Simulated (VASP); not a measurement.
# EuO: magnetic orders

Is EuO a ferromagnet or an antiferromagnet at this level? The start is a cell from a database of measured crystal structures.

Main program and level: VASP 6.6.1; PBE, DFT+U (Eu f 6 eV), spin-polarised, from parallel moments; plane waves and PAW (Eu, O), in the first sound run; inputs show where later runs differ.

## 1. Starting point

Symmetry: Fm-3m, No. 225, cubic system. Conventional cell: a = 5.144 Å, b = 5.144 Å, c = 5.144 Å, α = 90.00°, β = 90.00°, γ = 90.00°. Nearest to Eu lie 6 O at 2.57 Å. Nearest to O lie 6 Eu at 2.57 Å. Farther neighbours and most contacts between anions are not listed.

As a file:

```
Eu O
1.0
     0.00000    2.57195    2.57195
     2.57195    0.00000    2.57195
     2.57195    2.57195    0.00000
Eu O
1 1
Direct
  0.00000 0.00000 0.00000
  0.50000 0.50000 0.50000
```

## 2. Magnetic order, 2 atoms, start order ferro

Each run starts from other signs of the moments at the same geometry and cutoff; gentle mixing helps it keep them. Any wave vector in a name is a fraction of the reciprocal vectors of the first cell as typed.

INCAR

```
SYSTEM = EuO
PREC = Accurate
ENCUT = 480
EDIFF = 1E-06
NELM = 150
ISMEAR = -1
SIGMA = 0.1
LREAL = .FALSE.
ALGO = Normal
GGA = PE
NBANDS = 18
ISPIN = 2
MAGMOM = 7 0
LDAU = .TRUE.
LDAUTYPE = 2
LDAUL = 3 -1
LDAUU = 6 0
LDAUJ = 0 0
LDAUPRINT = 1
LASPH = .TRUE.
LMAXMIX = 6
AMIX = 0.2
BMIX = 1E-04
AMIX_MAG = 0.8
BMIX_MAG = 1E-04
LORBIT = 11
LWAVE = .FALSE.
LCHARG = .TRUE.
KPAR = 4
```

POSCAR

```
EuO
1.0
    0.0000000000      2.5719500000      2.5719500000
    2.5719500000      0.0000000000      2.5719500000
    2.5719500000      2.5719500000      0.0000000000
Eu O
1 1
Direct
    0.0000000000      0.0000000000      0.0000000000
    0.5000000000      0.5000000000      0.5000000000
```

KPOINTS

```
Automatic mesh
0
Gamma
10 10 10
0 0 0
```

PAW data sets: Eu and O (PBE family, release 64).

Command:

```bash
> mpirun -np 4 vasp_std
```

Planned after this: magnetic order, 4 atoms, start order antiferro q=(0,1/2,1/2); magnetic order, 4 atoms, start order antiferro q=(0,0,1/2); summary.

**Question.** What will these runs give for the mean moment in the lowest run?

The lowest run started as ferro and holds 6.72 μB on average over the atoms that were given a moment; the next state, from antiferro q=(0,0,1/2), lies 21.9 meV a magnetic atom higher. It ends with the signs + and a net moment of 7.00 μB a cell: all moments parallel. Only these collinear orders were tried, and their comparison leaves spin-orbit coupling out.

```
lowest order                  : fm
mean moment in the lowest run : 6.72 μB
```

Wall times in the study that this comes from, which may hold more runs than are used here (VASP, SCF, PBE+U, spin-polarised, EuO, cutoff 480 eV), all on 4 MPI ranks of Intel Xeon 6975P-C (Granite Rapids), shared host:

| atoms | k-mesh | wall time |
| --- | --- | --- |
| 2 | 10×10×10 | 18 s |
| 4 | 10×5×10 | 1.9 min |
| 4 | 10×10×5 | 76 s |

[Lines on the potential files, build, host, timing and source positions are cut from VASP's logs without a mark.]

[Logs are printed without paths, hosts, clocks, repeated set-up lines and the standing remarks that a program may print on its own settings, such as how far it seeks lower states.]

[Hosts, paths, dates, database ids (printed as entryN), source tags and the programs' standing remarks are cut or masked in the printed files.]

[Runs that stopped without an error message from VASP are left out.]

[In band tables of VASP the shares of atoms and orbitals are scaled to a sum of 1 inside the atoms' spheres.]
